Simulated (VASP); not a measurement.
# VPt3 (Pm-3m) in VASP: single point with PBEsol

Aim: the single point of VPt3 with PBEsol.

Everything below comes from runs of VASP 6.6.1. Logs are shortened: lines on timing, memory, paths and dates and some standing lists are left out, and cuts for length are marked.

**1. The cell of the first run**

Symmetry: Pm-3m, No. 221, cubic system. The conventional cell has a = 3.870 Å, b = 3.870 Å, c = 3.870 Å, α = 90.00°, β = 90.00°, γ = 90.00°. V (site symmetry m-3m) has 12 Pt at 2.74 Å within 3.6 Å. Pt (site symmetry 4/mmm) has 4 V at 2.74 Å and 8 Pt at 2.74 Å within 3.6 Å.

**2. Single point, PBEsol, collinear spin, ferromagnetic start**

INCAR reads:

```
SYSTEM = VPt3
PREC = Accurate ; ENCUT = 500
EDIFF = 1E-6 ; ISMEAR = 1
SIGMA = 0.1 ; LREAL = .FALSE.
LASPH = .TRUE. ; NELM = 200
ALGO = Normal ; ISIF = 2
LWAVE = .FALSE. ; LCHARG = .TRUE.
ISPIN = 2 ; MAGMOM = 1.5 0 0 0
LORBIT = 11 ; LMAXMIX = 4
GGA = PS ; LELF = .TRUE.
LVHAR = .TRUE. ; NBANDS = 34
GGA_COMPAT = .FALSE.
```

KPOINTS reads:

```
regular mesh
0
G
  11 11 11
  0 0 0
```

POSCAR reads:

```
VPt3
1.0
    3.8700000000      0.0000000000      0.0000000000
    0.0000000000      3.8700000000      0.0000000000
    0.0000000000      0.0000000000      3.8700000000
V Pt
1 3
Direct
    0.0000000000      0.0000000000      0.0000000000
    0.0000000000      0.5000000000      0.5000000000
    0.5000000000      0.0000000000      0.5000000000
    0.5000000000      0.5000000000      0.0000000000
```

Potentials or basis: VASP PAW PBE potentials, release 64 (V_sv, Pt).

On the command line:

```console
$ cat potpaw_PBE.64/V_sv/POTCAR potpaw_PBE.64/Pt/POTCAR > POTCAR
$ mpirun -np 1 vasp_std > vasp.out
```

OUTCAR:

```text
SYSTEM = VPt3
   PREC = Accurate
   ENCUT = 500
   EDIFF = 1E-6
   ISMEAR = 1
   LREAL = .FALSE.
   LASPH = .TRUE.
   NELM = 200
   ISIF = 2
   ISPIN = 2
   LORBIT = 11
   GGA = PS

 ion  position               nearest neighbor table
   1  0.000  0.000  0.000-   2 2.74   3 2.74   4 2.74   2 2.74   3 2.74   2 2.74   4 2.74   2 2.74
                             3 2.74   4 2.74   3 2.74   4 2.74
   2  0.000  0.500  0.500-   1 2.74   3 2.74   4 2.74   1 2.74   4 2.74   1 2.74   3 2.74   1 2.74
                             3 2.74   4 2.74   4 2.74   3 2.74
   3  0.500  0.000  0.500-   1 2.74   2 2.74   4 2.74   1 2.74   4 2.74   2 2.74   4 2.74   4 2.74
                             1 2.74   2 2.74   1 2.74   2 2.74
   4  0.500  0.500  0.000-   1 2.74   2 2.74   3 2.74   2 2.74   3 2.74   1 2.74   3 2.74   3 2.74
                             1 2.74   2 2.74   2 2.74   1 2.74

  LATTYP: Found a simple cubic cell.
 ALAT       =     3.8700000000

  Lattice vectors:

 A1 = (   3.8700000000,   0.0000000000,   0.0000000000)
 A2 = (   0.0000000000,   3.8700000000,   0.0000000000)
 A3 = (   0.0000000000,   0.0000000000,   3.8700000000)

Analysis of symmetry for initial positions (statically):
=====================================================================
 Subroutine PRICEL returns:
 Original cell was already a primitive cell.

 Routine SETGRP: Setting up the symmetry group for a
 simple cubic supercell.

 Subroutine GETGRP returns: Found 48 space group operations
 (whereof 48 operations were pure point group operations)
 out of a pool of 48 trial point group operations.

The static configuration has the point symmetry O_h .

Analysis of symmetry for dynamics (positions and initial velocities):
=====================================================================
 Subroutine PRICEL returns:
 Original cell was already a primitive cell.

 Routine SETGRP: Setting up the symmetry group for a
 simple cubic supercell.

 Subroutine GETGRP returns: Found 48 space group operations
 (whereof 48 operations were pure point group operations)
 out of a pool of 48 trial point group operations.

The dynamic configuration has the point symmetry O_h .

Analysis of structural, dynamic, and magnetic symmetry:
=====================================================================
 Subroutine PRICEL returns:
 Original cell was already a primitive cell.

 Routine SETGRP: Setting up the symmetry group for a
 simple cubic supercell.

 Subroutine GETGRP returns: Found 48 space group operations
 (whereof 48 operations were pure point group operations)
 out of a pool of 48 trial point group operations.

The overall configuration has the point symmetry O_h .

 Subroutine INISYM returns: Found 48 space group operations
 (whereof 48 operations are pure point group operations),
 and found     1 'primitive' translations

----------------------------------------------------------------------------------------

                                     Primitive cell

  volume of cell :      57.9606

  direct lattice vectors                    reciprocal lattice vectors
     3.870000000  0.000000000  0.000000000     0.258397933  0.000000000  0.000000000
     0.000000000  3.870000000  0.000000000     0.000000000  0.258397933  0.000000000
     0.000000000  0.000000000  3.870000000     0.000000000  0.000000000  0.258397933

  length of vectors
     3.870000000  3.870000000  3.870000000     0.258397933  0.258397933  0.258397933

  position of ions in fractional coordinates (direct lattice)
     0.000000000  0.000000000  0.000000000
     0.000000000  0.500000000  0.500000000
     0.500000000  0.000000000  0.500000000
     0.500000000  0.500000000  0.000000000

  ion indices of the primitive-cell ions
   primitive index   ion index
                 1           1
                 2           2
                 3           3
                 4           4

----------------------------------------------------------------------------------------

 KPOINTS: regular mesh

Automatic generation of k-mesh.
 Grid dimensions read from file:
 generate k-points for:   11   11   11

 Generating k-lattice:

  Cartesian coordinates                     Fractional coordinates (reciprocal lattice)
     0.023490721  0.000000000  0.000000000     0.090909091  0.000000000  0.000000000
     0.000000000  0.023490721  0.000000000     0.000000000  0.090909091  0.000000000
     0.000000000  0.000000000  0.023490721     0.000000000  0.000000000  0.090909091

  Length of vectors
     0.023490721  0.023490721  0.023490721

  Shift w.r.t. Gamma in fractional coordinates (k-lattice)
     0.000000000  0.000000000  0.000000000

 Subroutine IBZKPT returns following result:
 ===========================================

 Found     56 irreducible k-points:

 Following reciprocal coordinates:
            Coordinates               Weight
  0.000000  0.000000  0.000000      1.000000
  0.090909  0.000000  0.000000      6.000000
  0.181818  0.000000  0.000000      6.000000
  0.272727  0.000000  0.000000      6.000000
  0.363636  0.000000  0.000000      6.000000
  0.454545  0.000000  0.000000      6.000000
[... 16 lines left out ...]
  0.181818  0.090909  0.090909     24.000000
  0.272727  0.090909  0.090909     24.000000
 [... further k-points ...]
   k-points           NKPTS =     56   k-points in BZ     NKDIM =     56   number of bands    NBANDS=     34
   number of dos      NEDOS =    301   number of ions     NIONS =      4
   total plane-waves  NPLWV =  21952
   dimension x,y,z NGX =    28 NGY =   28 NGZ =   28
   dimension x,y,z NGXF=    56 NGYF=   56 NGZF=   56
   ions per type =               1   3
   NGX,Y,Z   is equivalent  to a cutoff of  12.03, 12.03, 12.03 a.u.
   NGXF,Y,Z  is equivalent  to a cutoff of  24.06, 24.06, 24.06 a.u.
 SYSTEM =  VPt3
   PREC   = accura    normal or accurate (medium, high low for compatibility)
   ISTART =      0    job   : 0-new  1-cont  2-samecut
   ICHARG =      2    charge: 1-file 2-atom 10-const
   ISPIN  =      2    spin polarized calculation?
   LNONCOLLINEAR =      F non collinear calculations
   LSORBIT =      F    spin-orbit coupling
   LASPH  =      T    aspherical Exc in radial PAW
   ENCUT  =  500.0 eV  36.75 Ry    6.06 a.u.   7.06  7.06  7.06*2*pi/ulx,y,z
   NELM   =    200;   NELMIN=  2; NELMDL= -5     # of ELM steps
   EDIFF  = 0.1E-05   stopping-criterion for ELM
   LREAL  =      F    real-space projection
   EDIFFG = 0.1E-04   stopping-criterion for IOM
   NSW    =      0    number of steps for IOM
   IBRION =     -1    ionic relax: 0-MD 1-quasi-New 2-CG
   NFREE  =      0    steps in history (QN), initial steepest desc. (CG)
   ISIF   =      2    stress and relaxation
   ISYM   =      2    0-nonsym 1-usesym 2-fastsym
   POTIM  = 0.5000    time-step for ionic-motion
   TEBEG  =    0.0;   TEEND  =   0.0 temperature during run
   PSTRESS=    0.0 pullay stress
   NELECT =      43.0000    total number of electrons
   NUPDOWN=      -1.0000    fix difference up-down
   EMIN   =  10.00;   EMAX   =-10.00  energy-range for DOS
   EFERMI =   0.00;   METHOD = LEGACY
   ISMEAR =     1;   SIGMA  =   0.10  broadening in eV -4-tet -1-fermi 0-gaus
   EFERMI_NEDOS =   21; number of points for ismear=-14 and -15
   IALGO  =     38    algorithm
   IMIX   =      4    mixing-type and parameters
     AMIX     =   0.40;   BMIX     =  1.00
     AMIX_MAG =   1.60;   BMIX_MAG =  1.00
  volume/ion in A,a.u.               =      14.49        97.78
  Fermi-wavevector in a.u.,A,eV,Ry     =   1.482018  2.800607 29.883511  2.196376
  Thomas-Fermi vector in A             =   2.595856
   LORBIT       =     11    0 simple, 1 ext, 2 COOP (PROOUT), +10 PAW based schemes
   GGA     = PS    functional components
   LHFCALC =     F    Hartree Fock is set to
   AEXX    =    0.0000 exact exchange contribution
   IVDW    =     0    specifies the selected vdW correction
   LEPSILON=     F    determine dielectric tensor
   LRPA    =     F    only Hartree local field effects (RPA)
 spin polarized calculation
 Methfessel and Paxton  Order N= 1 SIGMA  =   0.10
  energy-cutoff  :      500.00
  volume of cell :       57.96
 maximum number of plane-waves:      1484
   NGX = 15   NGY = 15   NGZ = 15

 number of electron      43.0000018 magnetization       1.2229427

 Free energy of the ion-electron system (eV)
  ---------------------------------------------------
  ext. energy  EPLUGINS =         0.00000000
  ---------------------------------------------------
  free energy    TOTEN  =       -32.32520958 eV

  energy without entropy =      -32.32347838  energy(sigma->0) =      -32.32463251

 E-fermi :  11.4742     XC(G=0): -13.5636

 val. band max:       11.4741591674   @ k =   0.2727   0.2727   0.0000
 cond. band min:      11.4751286216   @ k =   0.4545   0.1818   0.0000
 fundamental gap:      0.0009694542
 Fermi energy:        11.4742406756

 spin component 1

 k-point     1 :       0.0000    0.0000    0.0000
  band No.  band energies     occupation
      1     -53.7062      1.00000
      2     -27.6426      1.00000
      3     -27.6426      1.00000
      4     -27.6426      1.00000
      5       1.2093      1.00000
      6       4.0192      1.00000
[... 853 lines left out ...]
     32      22.5190      0.00000
     33      23.6647      0.00000

 [... further k-points ...]

 spin component 2

 k-point     1 :       0.0000    0.0000    0.0000
  band No.  band energies     occupation
      1     -52.3351      1.00000
      2     -26.2880      1.00000
      3     -26.2880      1.00000
      4     -26.2880      1.00000
      5       1.2766      1.00000
      6       4.0373      1.00000
[... 853 lines left out ...]
     32      22.7935      0.00000
     33      23.8306      0.00000

 [... further k-points ...]

 [bands above 33 left out]

------------------------ aborting loop because EDIFF is reached ----------------------------------------

  FORCE on cell =-STRESS in cart. coord.  units (eV):
  Direction    XX          YY          ZZ          XY          YZ          ZX
  --------------------------------------------------------------------------------------
  -------------------------------------------------------------------------------------
  Total       -0.1821947     -0.1821947     -0.1821947      0.0000000      0.0000000     -0.0000000
  in kB       -5.0363207     -5.0363207     -5.0363207      0.0000000      0.0000000     -0.0000000
  external PRESSURE =      -5.0363207 kB  Pullay stress =       0.0000000 kB

 VOLUME and BASIS-vectors are now :
 -----------------------------------------------------------------------------
  energy-cutoff  :      500.00
  volume of cell :       57.96
      direct lattice vectors                 reciprocal lattice vectors
     3.870000000  0.000000000  0.000000000     0.258397933  0.000000000  0.000000000
     0.000000000  3.870000000  0.000000000     0.000000000  0.258397933  0.000000000
     0.000000000  0.000000000  3.870000000     0.000000000  0.000000000  0.258397933

 POSITION                                       TOTAL-FORCE (eV/Angst)
 -----------------------------------------------------------------------------------
      0.00000      0.00000      0.00000         0.000000      0.000000      0.000000
      0.00000      1.93500      1.93500         0.000000      0.000000      0.000000
      1.93500      0.00000      1.93500         0.000000      0.000000      0.000000
      1.93500      1.93500      0.00000         0.000000      0.000000      0.000000
 -----------------------------------------------------------------------------------
    total drift:                               -0.000000      0.000000      0.000000

  FREE ENERGIE OF THE ION-ELECTRON SYSTEM (eV)
  ---------------------------------------------------
  free  energy   TOTEN  =       -32.3252095754 eV

  energy  without entropy=      -32.3234783829  energy(sigma->0) =      -32.32463251

 total charge

# of ion       s       p       d       tot
------------------------------------------
    1        2.264   6.193   2.951  11.408
    2        0.696   0.698   8.043   9.438
    3        0.696   0.698   8.043   9.438
    4        0.696   0.698   8.043   9.438
--------------------------------------------------
tot          4.353   8.288  27.080  39.721

 magnetization (x)

# of ion       s       p       d       tot
------------------------------------------
    1        0.013   0.015   1.341   1.369
    2       -0.007  -0.001  -0.079  -0.087
    3       -0.007  -0.001  -0.079  -0.087
    4       -0.007  -0.001  -0.079  -0.087
--------------------------------------------------
tot         -0.009   0.012   1.104   1.107
```

Wall time 5 min (1 thread of Intel Xeon 8259CL, shared host); peak memory 0.28 GiB.

What came out:

```
Free energy                                           : -32.3252 eV
Pressure                                              : -0.5 GPa
Net moment                                            : 1.22 μB per cell
Site moments                                          : V +1.37; Pt -0.09 μB
Valence electrons inside the program's atomic spheres : V 11.41; Pt 9.44
```

Levels at points of the mesh, in eV from the Fermi level:
Spin up:
```tsv
k point	band 20	band 21	band 22	band 23	band 24	band 25
(0.00, 0.00, 0.00)	0.34	0.77	0.77	1.38	1.38	1.38
```
Spin down:
| k point | band 19 | band 20 | band 21 | band 22 | band 23 | band 24 |
| --- | --- | --- | --- | --- | --- | --- |
| (0.00, 0.00, 0.00) | 0.28 | 0.28 | 1.77 | 1.77 | 1.77 | 1.83 |

Caveat: the PAW data sets were made with another functional, which shifts forces and pressure a little; spin-orbit coupling is left out, which moves the levels of the heavy elements.
